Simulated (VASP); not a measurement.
# Which magnetic order does Co3O4 take?, part 2 of 3

Is Co3O4 a ferromagnet or an antiferromagnet at this level? The start is a cell from a database of measured crystal structures.

VASP 6.6.1, plane waves and PAW; the level of theory is named at each step.

Still holding for the runs below: The magnetic state follows from one typed start and may not be the lowest.

So far: The structure; Magnetic order, start order ferro.

The database entry behind the starting cell differs from later determinations by our own check (0.1 to 0.3 % short, probably kX units), so it need not match the best structure at ambient conditions.

### 2. Magnetic order, start order ferro (continued)

Level of this step: PBE, DFT+U (Co d 3.5 eV), spin-polarised, from parallel moments; plane waves and PAW (Co, O) (VASP).

Spin density in the ac plane at fractional y = 0.388, with atoms of O within 0.2 Å of it.

Ten even steps from '_' (-0.02 × 1e-1 e/Å³) to '@' (9.17 × 1e-1 e/Å³), each cell a mean:
```
________________________..--::__
________..----..________..====::
__________--++==__________::==--
__________..----..__________....
________________________________
________________________________
________________________________
__________..____________..______
________..----..________--==..__
__________--++--________--++--__
____________----..______..----__
__..++**::____..____________..__
____==@@**______________________
______==++______________________
________..______________________
________________________________
```
Columns run along a (5.7 Å), rows up along c (5.7 Å). Atoms in or near the plane, at fractional coordinates: O at (0.39, 0.39), O at (0.39, 0.84), O at (0.86, 0.86), O at (0.84, 0.39).

Valence density in the ac plane at fractional y = 0.388, with atoms of O within 0.2 Å of it. It is the smooth field of the valence electrons, not physical close to the nuclei.

Values in e/Å³, 16 rows by 16 columns, each cell a mean:
```
0.2 0.1 0.1 0.4 1.3 2.3 1.7 0.6 0.2 0.1 0.2 0.6 2.2 3.8 2.7 0.9
0.6 0.2 0.2 0.4 1.7 5.0 5.4 2.4 0.6 0.2 0.2 0.5 2.2 5.8 6.2 2.7
1.0 0.3 0.2 0.3 1.1 4.5 7.2 4.8 1.5 0.4 0.2 0.3 1.1 3.6 5.8 3.8
1.0 0.4 0.2 0.2 0.5 1.8 4.2 4.2 1.8 0.5 0.2 0.2 0.4 1.1 2.2 2.2
0.5 0.3 0.2 0.2 0.2 0.5 1.1 1.5 1.0 0.5 0.2 0.2 0.2 0.3 0.5 0.6
0.2 0.1 0.2 0.2 0.2 0.3 0.3 0.4 0.4 0.3 0.2 0.2 0.2 0.2 0.2 0.2
0.1 0.1 0.1 0.3 0.5 0.5 0.4 0.2 0.2 0.2 0.3 0.5 0.5 0.4 0.2 0.1
0.1 0.1 0.1 0.4 1.1 1.9 1.3 0.6 0.3 0.2 0.4 1.0 1.8 1.5 0.6 0.2
0.2 0.1 0.2 0.5 1.7 4.6 4.6 2.0 0.6 0.2 0.4 1.5 4.2 4.8 2.4 0.6
0.4 0.2 0.2 0.4 1.3 4.9 7.3 4.6 1.3 0.4 0.3 1.1 4.2 7.2 5.4 1.7
0.7 0.4 0.6 0.5 0.6 2.2 4.9 4.6 1.9 0.5 0.3 0.5 1.8 4.5 5.0 2.3
0.6 0.5 1.1 1.3 0.7 0.6 1.3 1.7 1.1 0.5 0.2 0.2 0.5 1.1 1.7 1.3
0.3 0.4 1.1 1.6 1.3 0.5 0.4 0.5 0.4 0.3 0.2 0.2 0.2 0.3 0.4 0.4
0.2 0.2 0.6 1.1 1.1 0.6 0.2 0.2 0.1 0.1 0.2 0.2 0.2 0.2 0.2 0.1
0.1 0.1 0.2 0.4 0.5 0.4 0.2 0.1 0.1 0.1 0.1 0.3 0.4 0.3 0.2 0.1
0.1 0.1 0.2 0.3 0.6 0.7 0.4 0.2 0.1 0.1 0.2 0.5 1.0 1.0 0.6 0.2
```
Columns run along a (5.7 Å), rows up along c (5.7 Å). Atoms in or near the plane, at fractional coordinates: O at (0.39, 0.39), O at (0.39, 0.84), O at (0.86, 0.86), O at (0.84, 0.39).

The largest moment at the end is 2.98 μB, and the moments of the cell sum to 20.31 μB.

### 3. Magnetic order, start order antiferro

This step: PBE, DFT+U (Co d 3.5 eV), spin-polarised, from moments of both signs; plane waves and PAW (Co, O) (VASP 6.6.1).

Contents of INCAR:

```
SYSTEM = Co3O4
PREC = Normal
ENCUT = 480
EDIFF = 1E-06
NELM = 150
ISMEAR = -1
SIGMA = 0.1
LREAL = .FALSE.
ALGO = Normal
GGA = PE
NBANDS = 73
ISPIN = 2
MAGMOM = 3 3 -3 -3 3 -3 0 0 0 0 0 0 0 0
LDAU = .TRUE.
LDAUTYPE = 2
LDAUL = 2 -1
LDAUU = 3.5 0
LDAUJ = 0 0
LDAUPRINT = 1
LASPH = .TRUE.
LMAXMIX = 4
LORBIT = 11
LWAVE = .FALSE.
LCHARG = .TRUE.
KPAR = 4
AMIX = 0.2
BMIX = 1E-04
AMIX_MAG = 0.8
BMIX_MAG = 1E-04
```

Contents of POSCAR:

```
Co3O4
1.0
    0.0000000000      4.0325000000      4.0325000000
    4.0325000000      0.0000000000      4.0325000000
    4.0325000000      4.0325000000      0.0000000000
Co O
6 8
Direct
    0.6250000000      0.6250000000      0.6250000000
    0.1250000000      0.6250000000      0.6250000000
    0.6250000000      0.6250000000      0.1250000000
    0.6250000000      0.1250000000      0.6250000000
    0.0000000000      0.0000000000      0.0000000000
    0.2500000000      0.2500000000      0.2500000000
    0.3880000000      0.3880000000      0.3880000000
    0.4140000000      0.8620000000      0.8620000000
    0.3880000000      0.3880000000      0.8360000000
    0.8620000000      0.4140000000      0.8620000000
    0.8360000000      0.3880000000      0.3880000000
    0.8620000000      0.8620000000      0.8620000000
    0.3880000000      0.8360000000      0.3880000000
    0.8620000000      0.8620000000      0.4140000000
```

Contents of KPOINTS:

```
Automatic mesh
0
Gamma
8 8 8
0 0 0
```

PAW data sets: Co and O (PBE family, release 64).

Started as:

```sh
mpirun -np 4 vasp_std
```

Output:

```text
[... set-up lines as in an earlier step ...]
 entering main loop
       N       E                     dE             d eps       ncg     rms          rms(c)
DAV:   1     0.120226948432E+04    0.12023E+04   -0.42856E+04 17228   0.164E+03
DAV:   2     0.117645953243E+03   -0.10846E+04   -0.97537E+03 17636   0.439E+02
DAV:   3    -0.907246945974E+02   -0.20837E+03   -0.19384E+03 18272   0.208E+02
DAV:   4    -0.103938855866E+03   -0.13214E+02   -0.13002E+02 19913   0.554E+01
DAV:   5    -0.104254473993E+03   -0.31562E+00   -0.31497E+00 20712   0.871E+00    0.655E+01
DAV:   6    -0.923618121149E+02    0.11893E+02   -0.13857E+02 26112   0.992E+01    0.766E+01
DAV:   7    -0.807676811810E+02    0.11594E+02   -0.41327E+01 23666   0.115E+02    0.615E+01
DAV:   8    -0.791634012761E+02    0.16043E+01   -0.13355E+01 25844   0.363E+01    0.349E+01
DAV:   9    -0.804598992087E+02   -0.12965E+01   -0.16516E+01 22235   0.576E+01    0.283E+01
DAV:  10    -0.812811794701E+02   -0.82128E+00   -0.57950E+00 25216   0.263E+01    0.190E+01
DAV:  11    -0.811725558399E+02    0.10862E+00   -0.28414E+00 28112   0.327E+01    0.604E+00
DAV:  12    -0.815372542495E+02   -0.36470E+00   -0.13833E+00 23056   0.131E+01    0.303E+00
DAV:  13    -0.816521593504E+02   -0.11491E+00   -0.21911E-01 26576   0.484E+00    0.240E+00
DAV:  14    -0.817377152293E+02   -0.85556E-01   -0.11594E-01 26438   0.361E+00    0.130E+00
DAV:  15    -0.817988310055E+02   -0.61116E-01   -0.97357E-02 25383   0.196E+00    0.145E+00
DAV:  16    -0.818130472367E+02   -0.14216E-01   -0.28125E-02 20655   0.169E+00    0.155E+00
DAV:  17    -0.818210148716E+02   -0.79676E-02   -0.12032E-02 22656   0.740E-01    0.169E+00
DAV:  18    -0.818128374746E+02    0.81774E-02   -0.17147E-02 22688   0.143E+00    0.146E+00
DAV:  19    -0.818044522212E+02    0.83853E-02   -0.15804E-01 26358   0.334E+00    0.973E-01
DAV:  20    -0.818045224351E+02   -0.70214E-04   -0.55003E-02 28248   0.234E+00    0.807E-01
DAV:  21    -0.818078546083E+02   -0.33322E-02   -0.40794E-02 27524   0.123E+00    0.478E-01
DAV:  22    -0.818129529632E+02   -0.50984E-02   -0.92457E-03 26256   0.977E-01    0.395E-01
DAV:  23    -0.818183916721E+02   -0.54387E-02   -0.96271E-03 27708   0.928E-01    0.354E-01
DAV:  24    -0.818269663525E+02   -0.85747E-02   -0.12223E-02 29578   0.123E+00    0.312E-01
DAV:  25    -0.818312840235E+02   -0.43177E-02   -0.55817E-03 25023   0.693E-01    0.308E-01
DAV:  26    -0.818335287560E+02   -0.22447E-02   -0.14045E-03 25855   0.328E-01    0.295E-01
DAV:  27    -0.818407330131E+02   -0.72043E-02   -0.62989E-03 29539   0.100E+00    0.283E-01
DAV:  28    -0.818577566339E+02   -0.17024E-01   -0.46423E-02 28288   0.276E+00    0.307E-01
DAV:  29    -0.818588540022E+02   -0.10974E-02   -0.96561E-03 19378   0.733E-01    0.264E-01
DAV:  30    -0.818713456945E+02   -0.12492E-01   -0.30489E-02 28384   0.225E+00    0.262E-01
[...]
DAV:  46    -0.819059007174E+02   -0.74235E-04   -0.29194E-03 28343   0.782E-01    0.627E-02
DAV:  47    -0.819059427623E+02   -0.42045E-04   -0.73137E-04 21126   0.176E-01    0.557E-02
DAV:  48    -0.819059731890E+02   -0.30427E-04   -0.95699E-05 22058   0.123E-01    0.286E-02
DAV:  49    -0.819059251056E+02    0.48083E-04   -0.48970E-04 27421   0.361E-01    0.368E-02
DAV:  50    -0.819059787255E+02   -0.53620E-04   -0.19019E-04 26486   0.212E-01    0.216E-02
DAV:  51    -0.819059840096E+02   -0.52841E-05   -0.69974E-05 29628   0.121E-01    0.122E-02
DAV:  52    -0.819059865532E+02   -0.25436E-05   -0.24951E-04 26748   0.242E-01    0.128E-02
DAV:  53    -0.819059898347E+02   -0.32815E-05   -0.31466E-05 20674   0.408E-02    0.119E-02
DAV:  54    -0.819059842639E+02    0.55708E-05   -0.17794E-05 24153   0.565E-02    0.131E-02
DAV:  55    -0.819059884779E+02   -0.42140E-05   -0.46925E-06 17171   0.288E-02    0.113E-02
DAV:  56    -0.819059933167E+02   -0.48388E-05   -0.95941E-06 16417   0.512E-02    0.393E-03
DAV:  57    -0.819059930990E+02    0.21767E-06   -0.38291E-06 12173   0.305E-02
   1 F= -.81905993E+02 E0= -.81831667E+02  d E =-.148652E+00  mag=    -0.0000
```

Elapsed: 7.1 min, on 4 MPI ranks of Intel Xeon 6975P-C (Granite Rapids), shared host; peak memory 2.8 GiB.

From OUTCAR (step 3):

```text
 Found     59 irreducible k-points:

   k-points           NKPTS =     59   k-points in BZ     NKDIM =     59   number of bands    NBANDS=     73

   NELECT =     102.0000    total number of electrons

atom =   1  type =  1  l = 2

 onsite density matrix

spin component  1

  0.9829 -0.0009 -0.0084 -0.0008  0.0011
 -0.0009  0.9812  0.0025 -0.0009 -0.0043
 -0.0084  0.0025  1.0090  0.0032 -0.0224
 -0.0008 -0.0009  0.0032  0.9829  0.0078
  0.0011 -0.0043 -0.0224  0.0078  1.0348

spin component  2

  0.3601  0.2631  0.0531 -0.0186  0.0214
  0.2631  0.7490  0.0059  0.2631 -0.0102
  0.0531  0.0059  0.3493 -0.0451 -0.0083
 -0.0186  0.2631 -0.0451  0.3601 -0.0353
  0.0214 -0.0102 -0.0083 -0.0353  0.3589

 occupancies and eigenvectors

  o =  0.1210  v =  0.0000  0.0000  0.0000  0.0000  0.0000 -0.6084  0.5094  0.0077 -0.6084 -0.0133      0.0000  0.0000  0.0000  0.0000  0.0000  0.0000  0.0000  0.0000  0.0000  0.0000
  o =  0.2796  v =  0.0000  0.0000  0.0000  0.0000  0.0000  0.4447  0.0000 -0.6733 -0.4447 -0.3887      0.0000  0.0000  0.0000  0.0000  0.0000  0.0000  0.0000  0.0000  0.0000  0.0000
  o =  0.3633  v =  0.0000  0.0000  0.0000  0.0000  0.0000 -0.0001 -0.0304  0.4998 -0.0001 -0.8656      0.0000  0.0000  0.0000  0.0000  0.0000  0.0000  0.0000  0.0000  0.0000  0.0000
  o =  0.4437  v =  0.0000  0.0000  0.0000  0.0000  0.0000  0.5498  0.0000  0.5447 -0.5498  0.3145      0.0000  0.0000  0.0000  0.0000  0.0000  0.0000  0.0000  0.0000  0.0000  0.0000
  o =  0.9698  v =  0.0000  0.0000  0.0000  0.0000  0.0000 -0.3604 -0.8600 -0.0131 -0.3604  0.0227      0.0000  0.0000  0.0000  0.0000  0.0000  0.0000  0.0000  0.0000  0.0000  0.0000
  o =  0.9786  v =  0.6219  0.0000  0.4121 -0.6219  0.2379  0.0000  0.0000  0.0000  0.0000  0.0000      0.0000  0.0000  0.0000  0.0000  0.0000  0.0000  0.0000  0.0000  0.0000  0.0000
  o =  0.9802  v =  0.4304  0.7934  0.0039  0.4304 -0.0067  0.0000  0.0000  0.0000  0.0000  0.0000      0.0000  0.0000  0.0000  0.0000  0.0000  0.0000  0.0000  0.0000  0.0000  0.0000
  o =  0.9819  v =  0.5557 -0.6042  0.0661  0.5557 -0.1145  0.0000  0.0000  0.0000  0.0000  0.0000      0.0000  0.0000  0.0000  0.0000  0.0000  0.0000  0.0000  0.0000  0.0000  0.0000
  o =  1.0012  v =  0.3365 -0.0000 -0.7617 -0.3365 -0.4398  0.0000  0.0000  0.0000  0.0000  0.0000      0.0000  0.0000  0.0000  0.0000  0.0000  0.0000  0.0000  0.0000  0.0000  0.0000
  o =  1.0489  v = -0.0775  0.0744  0.4956 -0.0775 -0.8584  0.0000  0.0000  0.0000  0.0000  0.0000      0.0000  0.0000  0.0000  0.0000  0.0000  0.0000  0.0000  0.0000  0.0000  0.0000

atom =   2  type =  1  l = 2

 onsite density matrix

spin component  1

  0.9829  0.0009  0.0084 -0.0008 -0.0011
  0.0009  0.9812  0.0025  0.0009 -0.0043
  0.0084  0.0025  1.0090 -0.0032 -0.0224
 -0.0008  0.0009 -0.0032  0.9829 -0.0078
 -0.0011 -0.0043 -0.0224 -0.0078  1.0348

spin component  2

  0.3601 -0.2631 -0.0531 -0.0186 -0.0214
 -0.2631  0.7490  0.0059 -0.2631 -0.0102
 -0.0531  0.0059  0.3493  0.0451 -0.0083
 -0.0186 -0.2631  0.0451  0.3601  0.0353
 -0.0214 -0.0102 -0.0083  0.0353  0.3589

 occupancies and eigenvectors

  o =  0.1210  v =  0.0000  0.0000  0.0000  0.0000  0.0000 -0.6084 -0.5094 -0.0077 -0.6084  0.0133      0.0000  0.0000  0.0000  0.0000  0.0000  0.0000  0.0000  0.0000  0.0000  0.0000
  o =  0.2796  v =  0.0000  0.0000  0.0000  0.0000  0.0000  0.4447 -0.0000  0.6733 -0.4447  0.3887      0.0000  0.0000  0.0000  0.0000  0.0000  0.0000  0.0000  0.0000  0.0000  0.0000
  o =  0.3633  v =  0.0000  0.0000  0.0000  0.0000  0.0000 -0.0001  0.0304 -0.4998 -0.0001  0.8656      0.0000  0.0000  0.0000  0.0000  0.0000  0.0000  0.0000  0.0000  0.0000  0.0000
  o =  0.4437  v =  0.0000  0.0000  0.0000  0.0000  0.0000  0.5498 -0.0000 -0.5447 -0.5498 -0.3145      0.0000  0.0000  0.0000  0.0000  0.0000  0.0000  0.0000  0.0000  0.0000  0.0000
  o =  0.9698  v =  0.0000  0.0000  0.0000  0.0000  0.0000  0.3604 -0.8600 -0.0131  0.3604  0.0227      0.0000  0.0000  0.0000  0.0000  0.0000  0.0000  0.0000  0.0000  0.0000  0.0000
  o =  0.9786  v =  0.6219 -0.0000 -0.4121 -0.6219 -0.2379  0.0000  0.0000  0.0000  0.0000  0.0000      0.0000  0.0000  0.0000  0.0000  0.0000  0.0000  0.0000  0.0000  0.0000  0.0000
  o =  0.9802  v = -0.4304  0.7934  0.0039 -0.4304 -0.0067  0.0000  0.0000  0.0000  0.0000  0.0000      0.0000  0.0000  0.0000  0.0000  0.0000  0.0000  0.0000  0.0000  0.0000  0.0000
  o =  0.9819  v =  0.5557  0.6042 -0.0661  0.5557  0.1145  0.0000  0.0000  0.0000  0.0000  0.0000      0.0000  0.0000  0.0000  0.0000  0.0000  0.0000  0.0000  0.0000  0.0000  0.0000
  o =  1.0012  v =  0.3365  0.0000  0.7617 -0.3365  0.4398  0.0000  0.0000  0.0000  0.0000  0.0000      0.0000  0.0000  0.0000  0.0000  0.0000  0.0000  0.0000  0.0000  0.0000  0.0000
  o =  1.0489  v = -0.0775 -0.0744 -0.4956 -0.0775  0.8584  0.0000  0.0000  0.0000  0.0000  0.0000      0.0000  0.0000  0.0000  0.0000  0.0000  0.0000  0.0000  0.0000  0.0000  0.0000

atom =   3  type =  1  l = 2

 onsite density matrix

spin component  1

  0.3601 -0.2631  0.0531  0.0186  0.0214
 -0.2631  0.7490 -0.0059  0.2631  0.0102
  0.0531 -0.0059  0.3493  0.0451 -0.0083
  0.0186  0.2631  0.0451  0.3601  0.0353
  0.0214  0.0102 -0.0083  0.0353  0.3589

spin component  2

  0.9829  0.0009 -0.0084  0.0008  0.0011
  0.0009  0.9812 -0.0025 -0.0009  0.0043
 -0.0084 -0.0025  1.0090 -0.0032 -0.0224
[...]
o =  0.9629  v =  0.0000  0.0000  0.0000  0.0000  0.0000 -0.0000  0.0000 -0.8660  0.0000 -0.5000      0.0000  0.0000  0.0000  0.0000  0.0000  0.0000  0.0000  0.0000  0.0000  0.0000
  o =  0.9641  v =  0.0000  0.0000  0.0000  0.0000  0.0000  0.0000  0.1737 -0.4924 -0.0000  0.8529      0.0000  0.0000  0.0000  0.0000  0.0000  0.0000  0.0000  0.0000  0.0000  0.0000
  o =  0.9838  v =  0.0000  0.0000  0.0000  0.0000  0.0000 -0.0000 -0.9848 -0.0868  0.0000  0.1504      0.0000  0.0000  0.0000  0.0000  0.0000  0.0000  0.0000  0.0000  0.0000  0.0000
  o =  0.9865  v =  0.0000  0.0000  0.0000  0.0000  0.0000  0.7071 -0.0000 -0.0000 -0.7071  0.0000      0.0000  0.0000  0.0000  0.0000  0.0000  0.0000  0.0000  0.0000  0.0000  0.0000
  o =  0.9867  v =  0.0000  0.0000  0.0000  0.0000  0.0000 -0.7071 -0.0000 -0.0000 -0.7071  0.0000      0.0000  0.0000  0.0000  0.0000  0.0000  0.0000  0.0000  0.0000  0.0000  0.0000

 E-fermi :   6.8967

 spin component 1
 k-point     1 :       0.0000    0.0000    0.0000
  band No.  band energies     occupation
    ...
     47       5.4997      1.00000
     48       5.8776      0.99996
     49       6.5451      0.97114
     50       6.6042      0.94910
     51       6.6668      0.90882
     52       7.3301      0.01295
     53       7.7237      0.00026
     54       7.8069      0.00011
     55       8.3009      0.00000
     56       9.4872      0.00000
    ...

 k-point     2 :       0.1250    0.0000    0.0000
  band No.  band energies     occupation
    ...
     47       5.5393      1.00000
     48       5.8987      0.99995
     49       6.5126      0.97899
     50       6.5871      0.95675
     51       6.6328      0.93336
     52       7.3180      0.01460
     53       7.6551      0.00051
     54       7.8070      0.00011
     55       8.2916      0.00000
     56       9.4370      0.00000
    ...

 k-point     3 :       0.2500    0.0000    0.0000
  band No.  band energies     occupation
    ...
     47       5.6458      1.00000
     48       5.9490      0.99992
     49       6.3943      0.99347
     50       6.5570      0.96761
     51       6.5629      0.96573
     52       7.2992      0.01755
     53       7.4858      0.00276
     54       7.8108      0.00011
     55       8.2724      0.00000
     56       9.3368      0.00000
    ...

 k-point     4 :       0.3750    0.0000    0.0000
  band No.  band energies     occupation
    ...
     47       5.7631      0.99999
     48       5.9737      0.99990
     49       6.2628      0.99824
     50       6.4698      0.98621
     51       6.5645      0.96520
     52       7.2904      0.01915
     53       7.2992      0.01756
     54       7.8198      0.00010
     55       8.2577      0.00000
     56       9.2296      0.00000
    ...

  Total       21.2189617     21.1777465     21.1777465      0.0000000      0.0000000      0.0000000
  in kB      259.2278082    258.7242896    258.7242896      0.0000000      0.0000000      0.0000000
  external PRESSURE =     258.8921291 kB  Pullay stress =       0.0000000 kB

 POSITION                                       TOTAL-FORCE (eV/Angst)
 -----------------------------------------------------------------------------------
      5.04062      5.04062      5.04062        -0.120217     -0.153323     -0.153323
      5.04062      3.02437      3.02437        -0.120217      0.153323      0.153323
      3.02437      3.02437      5.04062        -0.120217     -0.153323      0.153323
      3.02437      5.04062      3.02437        -0.120217      0.153323     -0.153323
      0.00000      0.00000      0.00000        -0.153220      0.000000     -0.000000
      2.01625      2.01625      2.01625        -0.153220      0.000000     -0.000000
      3.12922      3.12922      3.12922        -0.880228     -0.917507     -0.917507
      6.95203      5.14547      5.14547         1.077055     -0.871015     -0.871015
      4.93578      4.93578      3.12922         1.077055      0.871015     -0.871015
      5.14547      6.95203      5.14547        -0.880228      0.917507     -0.917507
      3.12922      4.93578      4.93578        -0.880228      0.917507      0.917507
      6.95203      6.95203      6.95203         1.077055      0.871015      0.871015
      4.93578      3.12922      4.93578         1.077055     -0.871015      0.871015
      5.14547      5.14547      6.95203        -0.880228     -0.917507      0.917507
 -----------------------------------------------------------------------------------
    total drift:                                0.000166      0.000002      0.000002

  FREE ENERGIE OF THE ION-ELECTRON SYSTEM (eV)
  ---------------------------------------------------
  free  energy   TOTEN  =       -81.9059930990 eV

  energy  without entropy=      -81.7573409012  energy(sigma->0) =      -81.83166700

 total charge
# of ion       s       p       d       tot
------------------------------------------
    1        0.433   0.672   7.132   8.238
    2        0.433   0.672   7.132   8.238
    3        0.433   0.672   7.132   8.238
    4        0.433   0.672   7.132   8.238
    5        0.374   0.478   7.165   8.018
    6        0.374   0.478   7.165   8.018
    7        1.570   3.506   0.000   5.077
    8        1.571   3.502   0.000   5.074
    9        1.571   3.502   0.000   5.074
   10        1.570   3.506   0.000   5.077
   11        1.570   3.506   0.000   5.077
   12        1.571   3.502   0.000   5.074
   13        1.571   3.502   0.000   5.074
   14        1.570   3.506   0.000   5.077
--------------------------------------------------
tot         15.049  31.681  42.859  89.589

 magnetization (x)
# of ion       s       p       d       tot
------------------------------------------
    1        0.005   0.005   2.811   2.821
    2        0.005   0.005   2.811   2.821
    3       -0.005  -0.005  -2.811  -2.821
    4       -0.005  -0.005  -2.811  -2.821
    5        0.015   0.053   2.573   2.641
    6       -0.015  -0.053  -2.573  -2.641
    7       -0.008  -0.062   0.000  -0.070
    8       -0.001   0.016   0.000   0.015
    9        0.001  -0.016   0.000  -0.015
   10        0.008   0.062   0.000   0.070
   11       -0.008  -0.062   0.000  -0.070
   12       -0.001   0.016   0.000   0.015
   13        0.001  -0.016   0.000  -0.015
   14        0.008   0.062   0.000   0.070
--------------------------------------------------
tot          0.000   0.000  -0.000  -0.000

[... 7 parts as in an earlier step ...]

[... 10 further parts left out ...]
```

Numbers from this step:

- electronic cycles: 57
- free energy (TOTEN): -81.9060 eV
- energy at zero smearing: -81.8317 eV
- Fermi energy: 6.897 eV

Spin moment in the PAW sphere by atom:

| atom | spin moment in the PAW sphere (μB) |
| --- | --- |
| Co1 | 2.82 |
| Co2 | 2.82 |
| Co3 | -2.82 |
| Co4 | -2.82 |
| Co5 | 2.64 |
| Co6 | -2.64 |
| O7 | -0.07 |
| O8 | 0.01 |
| O9 | -0.01 |
| O10 | 0.07 |
| O11 | -0.07 |
| O12 | 0.01 |
| O13 | -0.01 |
| O14 | 0.07 |

Force by atom:

| atom | x (eV/Å) | y (eV/Å) | z (eV/Å) | size |
| --- | --- | --- | --- | --- |
| Co1 | -0.12 | -0.15 | -0.15 | 0.25 |
| Co2 | -0.12 | 0.15 | 0.15 | 0.25 |
| Co3 | -0.12 | -0.15 | 0.15 | 0.25 |
| Co4 | -0.12 | 0.15 | -0.15 | 0.25 |
| Co5 | -0.15 | 0.00 | 0.00 | 0.15 |
| Co6 | -0.15 | 0.00 | 0.00 | 0.15 |
| O7 | -0.88 | -0.92 | -0.92 | 1.57 |
| O8 | 1.08 | -0.87 | -0.87 | 1.64 |
| O9 | 1.08 | 0.87 | -0.87 | 1.64 |
| O10 | -0.88 | 0.92 | -0.92 | 1.57 |
| O11 | -0.88 | 0.92 | 0.92 | 1.57 |
| O12 | 1.08 | 0.87 | 0.87 | 1.64 |
| O13 | 1.08 | -0.87 | 0.87 | 1.64 |
| O14 | -0.88 | -0.92 | 0.92 | 1.57 |

[end of part 2 of 3]

[Lines on the potential files, build, host, timing and source positions are cut from VASP's logs without a mark.]

[Logs are printed without paths, hosts, clocks, repeated set-up lines and the standing remarks that a program may print on its own settings, such as how far it seeks lower states.]

[Hosts, paths, dates, database ids (printed as entryN), source tags and the programs' standing remarks are cut or masked in the printed files.]

[Runs that stopped without an error message from VASP are left out.]

[In band tables of VASP the shares of atoms and orbitals are scaled to a sum of 1 inside the atoms' spheres.]
